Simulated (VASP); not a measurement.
# A vacancy on the Ti site in a supercell of TiAl3

Aim: the formation energy and local structure of a vacancy on the Ti site in TiAl3. The start is a computed cell from the Materials Project.

Method: SCAN; plane waves and PAW (Ti, Al), in the first sound run; inputs show where later runs differ, in VASP 6.6.1.

Most raw output is cut from this account.

**1. The host crystal**

It takes space group I4/mmm (No. 139, tetragonal). The conventional cell has a = 3.822 Å, b = 3.822 Å, c = 8.561 Å, α = 90.00°, β = 90.00°, γ = 90.00°. Nearest to Ti lie 12 Al at 2.70 to 2.87 Å. Nearest to Al lie 8 Al at 2.70 to 2.87 Å and 4 Ti at 2.87 Å. Al has 4 Ti at 2.70 Å and 8 Al at 2.87 Å nearest. Farther neighbours are not listed.

**2. The host at zero pressure**

First cell and atoms are relaxed at a raised cutoff, so that later runs start from this functional's own cell.

File INCAR:

```
SYSTEM = TiAl3
PREC = Accurate
ENCUT = 350
EDIFF = 1E-06
NELM = 120
ISMEAR = 1
SIGMA = 0.15
LREAL = .FALSE.
ALGO = Normal
METAGGA = SCAN
LASPH = .TRUE.
NBANDS = 12
LORBIT = 11
LWAVE = .FALSE.
LCHARG = .FALSE.
KPAR = 4
IBRION = 2
NSW = 40
ISIF = 3
EDIFFG = -0.02
POTIM = 0.4
```

File POSCAR:

```
TiAl3
1.0
   -1.9111067713      1.9111067713      4.2806687947
    1.9111067713     -1.9111067713      4.2806687947
    1.9111067713      1.9111067713     -4.2806687947
Ti Al
1 3
Direct
    0.0000000000      0.0000000000      0.0000000000
    0.2500000000      0.7500000000      0.5000000000
    0.7500000000      0.2500000000      0.5000000000
    0.5000000000      0.5000000000      0.0000000000
```

File KPOINTS:

```
Automatic mesh
0
Gamma
9 9 9
0 0 0
```

Potentials, in the order of the species: Ti and Al (PBE family, release 64).

Command:

```bash
mpirun -np 4 vasp_std
```

Wall time 54 s (4 MPI ranks of Intel Xeon Platinum 8259CL at 2.50GHz (Skylake/Cascade Lake), shared host); peak memory 0.81 GiB; 3.4 min of CPU time.

This run has no spin polarisation. Its electron count is odd, so without a moment it is a metal by construction. The PAW data sets were made with PBE, which is usual practice but a small mismatch for other functionals. The data set Ti keeps the semicore shell frozen, which is cheaper and a little less accurate. The run keeps the 16 symmetry operations of its start, so it cannot find a distortion of lower symmetry.

Step by step:

```csv
step,energy less that of the first step (eV),largest force (eV/Å),pressure (GPa),volume (Å³)
1,0.0000,0.0000,-0.51,62.54
2,-0.0005,0.0000,0.16,62.18
```

```
conventional cell, symmetrised  before  after  change
                         a (Å)   3.822  3.814  -0.2 %
                         b (Å)   3.822  3.814  -0.2 %
                         c (Å)   8.561  8.550  -0.1 %
              volume (Å³/atom)   15.63  15.55  -0.6 %
```

Final coordinates:

```
Ti Al
1.0
    -1.90688    1.90688    4.27516
     1.90688   -1.90688    4.27516
     1.90688    1.90688   -4.27516
Ti Al
1 3
Direct
  0.00000 0.00000 0.00000
  0.25000 0.75000 0.50000
  0.75000 0.25000 0.50000
  0.50000 0.50000 0.00000
```

Numbers from this step:

* electronic cycles: 20
* electrons: 13
* free energy (TOTEN): -40.84 eV
* energy at zero smearing: -40.84 eV
* Fermi energy: 6.914 eV
* metallic: yes

The run ended after 2 ionic steps, 0.000 eV below its first step, once forces and stress met EDIFFG = -0.02.

**3. The supercell without the defect**

System of this step: TiAl3. Symmetry: I4/mmm, No. 139, tetragonal system. The conventional cell has a = 3.814 Å, b = 3.814 Å, c = 8.550 Å, α = 90.00°, β = 90.00°, γ = 90.00°. Nearest to Ti lie 12 Al at 2.70 to 2.86 Å. Nearest to Al lie 8 Al at 2.70 to 2.86 Å and 4 Ti at 2.86 Å. Nearest to Al lie 4 Ti at 2.70 Å and 8 Al at 2.86 Å. Farther neighbours are not listed.

The same cell, mesh and cutoff without the defect give the energy to subtract and, in a gapped host, the band edges to count from, so that most errors cancel.

File INCAR:

```
SYSTEM = TiAl3
PREC = Normal
ENCUT = 300
EDIFF = 1E-05
NELM = 120
ISMEAR = 1
SIGMA = 0.2
LREAL = Auto
ALGO = Normal
METAGGA = SCAN
LASPH = .TRUE.
NBANDS = 76
LORBIT = 11
LWAVE = .FALSE.
LCHARG = .FALSE.
KPAR = 4
```

File POSCAR:

```
TiAl3
1.0
   -3.8137561368      3.8137561368      8.5503274188
    3.8137561368     -3.8137561368      8.5503274188
    3.8137561368      3.8137561368     -8.5503274188
Ti Al
8 24
Direct
    0.0000000000      0.0000000000      0.0000000000
    0.0000000000      0.0000000000      0.5000000000
    0.0000000000      0.5000000000      0.0000000000
    0.0000000000      0.5000000000      0.5000000000
    0.5000000000      0.0000000000      0.0000000000
    0.5000000000      0.0000000000      0.5000000000
    0.5000000000      0.5000000000      0.0000000000
    0.5000000000      0.5000000000      0.5000000000
    0.1250000000      0.3750000000      0.2500000000
    0.1250000000      0.3750000000      0.7500000000
    0.1250000000      0.8750000000      0.2500000000
    0.1250000000      0.8750000000      0.7500000000
    0.6250000000      0.3750000000      0.2500000000
    0.6250000000      0.3750000000      0.7500000000
    0.6250000000      0.8750000000      0.2500000000
    0.6250000000      0.8750000000      0.7500000000
    0.3750000000      0.1250000000      0.2500000000
    0.3750000000      0.1250000000      0.7500000000
    0.3750000000      0.6250000000      0.2500000000
    0.3750000000      0.6250000000      0.7500000000
    0.8750000000      0.1250000000      0.2500000000
    0.8750000000      0.1250000000      0.7500000000
    0.8750000000      0.6250000000      0.2500000000
    0.8750000000      0.6250000000      0.7500000000
    0.2500000000      0.2500000000      0.0000000000
    0.2500000000      0.2500000000      0.5000000000
    0.2500000000      0.7500000000      0.0000000000
    0.2500000000      0.7500000000      0.5000000000
    0.7500000000      0.2500000000      0.0000000000
    0.7500000000      0.2500000000      0.5000000000
    0.7500000000      0.7500000000      0.0000000000
    0.7500000000      0.7500000000      0.5000000000
```

File KPOINTS:

```
Automatic mesh
0
Gamma
4 4 4
0 0 0
```

Command:

```bash
mpirun -np 4 vasp_std
```

It took 4 min on 4 MPI ranks; peak memory 1.7 GiB; 16 min of CPU time.

Numbers from this step:

| Property | Result |
| --- | --- |
| electronic cycles | 14 |
| electrons | 104 |
| free energy (TOTEN) | -326.7764 eV |
| energy at zero smearing | -326.7918 eV |
| Fermi energy | 6.920 eV |

The host is treated as a metal, as its relaxation found a gap under 0.3 eV or none, and only the neutral defect is run.

**4. Reference Ti**

This step: SCAN; plane waves and PAW (Ti) (VASP 6.6.1).

System of this step: Ti. The structure is hexagonal, space group P6_3/mmc (No. 194). The conventional cell has a = 2.950 Å, b = 2.950 Å, c = 4.685 Å, α = 90.00°, β = 90.00°, γ = 120.00°. Nearest to Ti lie 12 Ti at 2.90 to 2.95 Å.

The reference for Ti is its crystal, relaxed at the cutoff of the large cell.

File INCAR:

```
SYSTEM = Ti
PREC = Normal
ENCUT = 300
EDIFF = 1E-05
NELM = 120
ISMEAR = 1
SIGMA = 0.1
LREAL = Auto
ALGO = Normal
METAGGA = SCAN
LASPH = .TRUE.
NBANDS = 10
LORBIT = 11
LWAVE = .FALSE.
LCHARG = .FALSE.
KPAR = 4
IBRION = 2
NSW = 25
ISIF = 3
EDIFFG = -0.02
POTIM = 0.4
```

File POSCAR:

```
Ti
1.0
    2.9500000000      0.0000000000      0.0000000000
   -1.4750000000      2.5547749412      0.0000000000
    0.0000000000      0.0000000000      4.6846000000
Ti
2
Direct
    0.0000000000      0.0000000000      0.0000000000
    0.3333333333      0.6666666667      0.5000000000
```

File KPOINTS:

```
Automatic mesh
0
Gamma
10 10 6
0 0 0
```

Potentials, in the order of the species: Ti (PBE family, release 64).

Command:

```bash
mpirun -np 4 vasp_std
```

The job ended after 28 s (4 MPI ranks; peak memory 0.42 GiB; 1.7 min of CPU time).

The k-mesh is coarse for a metal. The run keeps the 24 symmetry operations of its start, so it cannot find a distortion of lower symmetry.

The steps of the relaxation:

```csv
step,energy less that of the first step (eV),largest force (eV/Å),pressure (GPa),volume (Å³)
1,0.0000,0.0000,-4.96,35.31
2,-0.0169,0.0000,2.83,33.12
3,-0.0233,0.0000,-0.02,33.85
4,-0.0233,0.0000,0.10,33.82
5,-0.0234,0.0000,0.09,33.82
6,-0.0235,0.0000,0.07,33.83
```

| conventional cell, symmetrised | before | after | change |
| --- | --- | --- | --- |
| a (Å) | 2.950 | 2.915 | -1.2 % |
| b (Å) | 2.950 | 2.915 | -1.2 % |
| c (Å) | 4.685 | 4.595 | -1.9 % |
| volume (Å³/atom) | 17.65 | 16.91 | -4.2 % |

The relaxed structure:

```xyz
2
Lattice="2.9154 0.0000 0.0000 -1.4577 2.5248 0.0000 0.0000 0.0000 4.5952" Properties=species:S:1:pos:R:3 pbc="T T T"
Ti    0.0000    0.0000    0.0000
Ti    0.0000    1.6832    2.2976
```

This step gave:

- electronic cycles: 34
- electrons: 8
- free energy (TOTEN): -31.91 eV
- energy at zero smearing: -31.91 eV
- Fermi energy: 3.209 eV

The run ended after 6 ionic steps, 0.023 eV below its first step, once forces and stress met EDIFFG = -0.02.

Energy at zero smearing: -31.90653 eV.

**5. Reference Al**

This step: SCAN; plane waves and PAW (Al) (VASP 6.6.1).

System of this step: Al. The structure is cubic, space group Fm-3m (No. 225). Conventional cell: a = 4.050 Å, b = 4.050 Å, c = 4.050 Å, α = 90.00°, β = 90.00°, γ = 90.00°. Nearest to Al lie 12 Al at 2.86 Å.

Al is not exchanged here; its energy serves the host's formation enthalpy.

Edit INCAR of step 4 so:

```diff
@@ -1,2 +1,2 @@
-SYSTEM = Ti
+SYSTEM = Al
 PREC = Normal
@@ -11,3 +11,3 @@
 LASPH = .TRUE.
-NBANDS = 10
+NBANDS = 7
 LORBIT = 11
```

File POSCAR:

```
Al
1.0
    0.0000000000      2.0250000000      2.0250000000
    2.0250000000      0.0000000000      2.0250000000
    2.0250000000      2.0250000000      0.0000000000
Al
1
Direct
    0.0000000000      0.0000000000      0.0000000000
```

File KPOINTS:

```
Automatic mesh
0
Gamma
11 11 11
0 0 0
```

PAW data sets: Al (PBE family, release 64).

Command:

```bash
mpirun -np 4 vasp_std
```

Elapsed: 5.6 s, on 4 MPI ranks; peak memory 0.37 GiB.

The run keeps the 48 symmetry operations of its start, so it cannot find a distortion of lower symmetry.

The steps of the relaxation:

```csv
step,energy less that of the first step (eV),largest force (eV/Å),pressure (GPa),volume (Å³)
1,0.0000,0.0000,-2.47,16.61
2,-0.0042,0.0000,-0.14,16.12
```

```
conventional cell, symmetrised  before  after  change
                         a (Å)   4.050  4.010  -1.0 %
                         b (Å)   4.050  4.010  -1.0 %
                         c (Å)   4.050  4.010  -1.0 %
              volume (Å³/atom)   16.61  16.12  -2.9 %
```

The relaxed structure:

```
Al
1.0
     0.00000    2.00495    2.00495
     2.00495    0.00000    2.00495
     2.00495    2.00495    0.00000
Al
1
Direct
  0.00000 0.00000 0.00000
```

This step gave:

| Item | Value |
| --- | --- |
| electronic cycles | 17 |
| electrons | 3 |
| free energy (TOTEN) | -7.749 eV |
| energy at zero smearing | -7.749 eV |
| Fermi energy | 8.245 eV |

The run ended after 2 ionic steps, 0.004 eV below its first step, once forces and stress met EDIFFG = -0.02.

Energy at zero smearing: -7.74902 eV.

**6. Relaxing the defect**

This step: SCAN; plane waves and PAW (Ti, Al) (VASP 6.6.1).

System of this step: Ti7Al24. The cell holds 31 atoms: 7 Ti and 24 Al. Cell: a = 10.109 Å, b = 10.109 Å, c = 10.109 Å, α = 135.7°, β = 135.7°, γ = 64.5°. It derives from TiAl3. Nearest the centre at fractional (0.000, 0.000, 0.000): Al31 at 2.70 Å, Al26 at 2.70 Å, Al25 at 2.70 Å, Al28 at 2.70 Å, Al15 at 2.86 Å, Al20 at 2.86 Å, Al10 at 2.86 Å, Al16 at 2.86 Å.

The host is treated as a metal, since its gap is under 0.3 eV or closed. The run keeps 16 symmetry operations, which cuts the number of k-points but bars distortions that break them. The atoms relax at the host's fixed cell.

File INCAR:

```
SYSTEM = Ti7Al24
PREC = Normal
ENCUT = 300
EDIFF = 1E-05
NELM = 120
ISMEAR = 1
SIGMA = 0.2
LREAL = Auto
ALGO = Normal
METAGGA = SCAN
LASPH = .TRUE.
NBANDS = 72
LORBIT = 11
LWAVE = .FALSE.
LCHARG = .TRUE.
KPAR = 4
IBRION = 2
NSW = 50
ISIF = 2
EDIFFG = -0.03
POTIM = 0.4
MAXMIX = 40
ISYM = 2
```

File POSCAR:

```
Ti7Al24
1.0
   -3.8137561368      3.8137561368      8.5503274188
    3.8137561368     -3.8137561368      8.5503274188
    3.8137561368      3.8137561368     -8.5503274188
Ti Al
7 24
Direct
    0.0000000000      0.0000000000      0.5000000000
    0.0000000000      0.5000000000      0.0000000000
    0.0000000000      0.5000000000      0.5000000000
    0.5000000000      0.0000000000      0.0000000000
    0.5000000000      0.0000000000      0.5000000000
    0.5000000000      0.5000000000      0.0000000000
    0.5000000000      0.5000000000      0.5000000000
    0.1250000000      0.3750000000      0.2500000000
    0.1250000000      0.3750000000      0.7500000000
    0.1250000000      0.8750000000      0.2500000000
    0.1250000000      0.8750000000      0.7500000000
    0.6250000000      0.3750000000      0.2500000000
    0.6250000000      0.3750000000      0.7500000000
    0.6250000000      0.8750000000      0.2500000000
    0.6250000000      0.8750000000      0.7500000000
    0.3750000000      0.1250000000      0.2500000000
    0.3750000000      0.1250000000      0.7500000000
    0.3750000000      0.6250000000      0.2500000000
    0.3750000000      0.6250000000      0.7500000000
    0.8750000000      0.1250000000      0.2500000000
    0.8750000000      0.1250000000      0.7500000000
    0.8750000000      0.6250000000      0.2500000000
    0.8750000000      0.6250000000      0.7500000000
    0.2500000000      0.2500000000      0.0000000000
    0.2500000000      0.2500000000      0.5000000000
    0.2500000000      0.7500000000      0.0000000000
    0.2500000000      0.7500000000      0.5000000000
    0.7500000000      0.2500000000      0.0000000000
    0.7500000000      0.2500000000      0.5000000000
    0.7500000000      0.7500000000      0.0000000000
    0.7500000000      0.7500000000      0.5000000000
```

File KPOINTS:

```
Automatic mesh
0
Gamma
4 4 4
0 0 0
```

The projector-augmented-wave data sets are Ti and Al (PBE family, release 64).

Command:

```bash
mpirun -np 4 vasp_std
```

It took 24 min on 4 MPI ranks; peak memory 1.9 GiB.

Step by step:

| step | energy less that of the first step (eV) | largest force (eV/Å) |
| --- | --- | --- |
| 1 | 0.0000 | 0.5650 |
| 2 | -0.0864 | 0.4358 |
| 3 | -0.1686 | 0.1914 |
| 4 | -0.1976 | 0.1239 |
| 5 | -0.2157 | 0.0951 |
| 6 | -0.2221 | 0.0422 |
| 7 | -0.2233 | 0.0327 |
| 8 | -0.2233 | 0.0339 |
| 9 | -0.2233 | 0.0316 |
| 10 | -0.2235 | 0.0201 |

The atoms that moved most (Å):

```csv
atom,dx,dy,dz,length
Al28,-0.087,0.087,0.000,0.124
Al26,0.087,-0.087,0.000,0.124
Al25,-0.087,-0.087,0.000,0.124
Al31,0.087,0.087,0.000,0.124
Al21,0.000,-0.057,0.026,0.063
Al11,-0.057,0.000,0.026,0.063
Al23,-0.057,0.000,-0.026,0.063
Al15,0.000,-0.057,-0.026,0.063
```

The relaxed structure:

```xyz
31
Lattice="-3.8138 3.8138 8.5503 3.8138 -3.8138 8.5503 3.8138 3.8138 -8.5503" Properties=species:S:1:pos:R:3 pbc="T T T"
Ti    1.9069    1.9069   -4.2752
Ti    1.9069   -1.9069    4.2752
Ti    3.8138    0.0000    0.0000
Ti   -1.9069    1.9069    4.2752
Ti    0.0000    3.8138    0.0000
Ti    0.0000    0.0000    8.5503
Ti    1.9069    1.9069    4.2752
Al    1.9642    0.0000    2.1635
Al    3.8138    1.9234   -2.1224
Al    3.8138   -1.8495    6.3868
Al    5.6633    0.0000    2.1635
Al    0.0000    1.8903    6.4280
Al    1.9234    3.8138    2.1224
Al    1.8903    0.0000   10.6727
Al    3.8138    1.8495    6.3868
Al    0.0000    1.9642    2.1635
Al    1.9234    3.8138   -2.1224
Al    1.8903    0.0000    6.4280
Al    3.8138    1.9234    2.1224
Al   -1.8495    3.8138    6.3868
Al    0.0000    5.6633    2.1635
Al    0.0000    1.8903   10.6727
Al    1.8495    3.8138    6.3868
Al    0.0000    0.0000    4.2327
Al    1.8195    1.8195    0.0000
Al    1.9943   -1.9943    8.5503
Al    3.8138    0.0000    4.2752
Al   -1.9943    1.9943    8.5503
Al    0.0000    3.8138    4.2752
Al    0.0000    0.0000   12.8679
Al    1.9943    1.9943    8.5503
```

This step gave:

```yaml
electronic_cycles: 59
electrons: 100
free_energy_toten: -308.3570 eV
energy_at_zero_smearing: -308.3716 eV
fermi_energy: 6.714 eV
```

Valence density in the ab plane at fractional z = 0.000, through the centre, with atoms of Ti and Al within 0.45 Å of it. It is the smooth field of the valence electrons, not physical close to the nuclei.

Values in units of 1e-1 e/Å³, 13 rows by 16 columns, each cell a mean:
```
0.3 0.4 0.9 1.6 2.0 1.9 1.8 4.1 7.2 3.8 1.9 2.1 1.9 1.3 0.7 0.4
0.7 0.8 1.3 1.7 1.7 1.5 1.5 1.9 2.1 2.2 2.2 2.2 1.8 1.3 1.0 0.8
1.6 1.5 1.6 0.8 1.2 1.6 1.6 2.1 2.2 2.0 2.2 1.3 1.1 1.6 1.6 1.7
2.2 1.8 1.7 1.2 1.0 2.0 1.9 2.2 2.3 1.8 1.7 1.3 0.8 1.9 2.1 2.2
1.9 1.6 1.4 1.6 1.9 2.1 1.9 2.0 2.0 1.7 1.3 1.6 2.0 2.3 2.2 2.0
3.8 1.9 1.7 1.9 2.0 1.9 2.4 5.1 3.8 1.8 1.8 1.9 2.1 2.0 2.6 5.3
9.4 3.5 2.0 2.3 2.4 2.1 2.3 6.8 9.2 3.5 2.0 2.3 2.3 2.1 2.3 6.9
3.6 3.0 2.0 2.0 1.8 1.6 1.7 2.2 3.7 2.7 1.9 1.9 1.8 1.6 1.7 2.2
2.0 2.0 2.3 2.0 1.7 1.4 1.5 2.0 2.1 1.9 2.1 2.0 1.7 1.5 1.5 1.9
2.2 2.0 2.0 0.9 0.7 1.8 1.8 2.2 2.3 1.9 1.9 1.2 0.6 1.6 1.7 2.0
1.4 1.4 1.5 1.5 1.5 2.2 2.1 2.1 2.1 1.7 1.5 1.6 1.1 1.4 1.5 1.3
0.6 0.8 1.2 1.6 2.1 2.2 2.3 2.7 2.2 1.7 1.5 1.7 1.7 1.3 0.8 0.6
0.3 0.5 1.0 1.8 2.2 2.0 2.5 7.6 7.5 2.4 1.9 2.2 1.9 1.1 0.5 0.3
```
Columns run along a (10.1 Å), rows up along b (10.1 Å). Atoms in or near the plane, at fractional coordinates: Ti at (0.00, 0.50), Ti at (0.50, 0.00), Ti at (0.50, 0.50), Al at (0.25, 0.25), Al at (0.24, 0.76), Al at (0.76, 0.24), Al at (0.75, 0.75).

The run ended after 10 ionic steps, 0.224 eV below its first step, once the forces on the free atoms met EDIFFG = -0.03.

The 12 first neighbours (Al) lie 2.81 Å from the site on average (2.70 to 2.86) in the perfect crystal and 2.81 Å on average after the relaxation (-0.1 %, spread from 2.57 to 2.92 Å).

**7. Formation energies**

This step: point defect, SCAN; plane waves and PAW (VASP 6.6.1).

Derived from the runs above.

Numbers from this step:

| Property | Result |
| --- | --- |
| formation energy of the neutral defect | 2.467 eV |
| host formation enthalpy | -0.4122 eV/atom |

Formation energy:

```csv
formation energy (eV),largest move (Å)
2.467,0.1236
```

E_f is E(defect cell) less E(perfect cell), corrected for the atoms exchanged with their references.

References, in eV an atom: Ti -15.953 (crystal P6_3/mmc) and Al -7.749 (crystal Fm-3m). They were run at the supercell's cutoff and functional, without U, and count both elements from their own phases.

**8. Results**

- formation energy at charge 0: 2.467 eV
- host formation enthalpy: -0.412 eV/atom

**Reading.** A vacancy on the Ti site costs 2.47 eV, with every exchanged atom at the energy of its element. The 12 first neighbours (Al) lie 2.81 Å from the site on average (2.70 to 2.86) in the perfect crystal and 2.81 Å on average after the relaxation (-0.1 %, spread from 2.57 to 2.92 Å). With metallic smearing the value can move by tenths of an eV with the k mesh. The supercell of 32 atoms is small, so interactions between images remain.

[Lines on the potential files, build, host, timing and source positions are cut from VASP's logs without a mark.]

[Logs are printed without paths, hosts, clocks, repeated set-up lines and the standing remarks that a program may print on its own settings, such as how far it seeks lower states.]

[Hosts, paths, dates, database ids (printed as entryN), source tags and the programs' standing remarks are cut or masked in the printed files.]

[Runs that stopped without an error message from VASP are left out.]

[In band tables of VASP the shares of atoms and orbitals are scaled to a sum of 1 inside the atoms' spheres.]
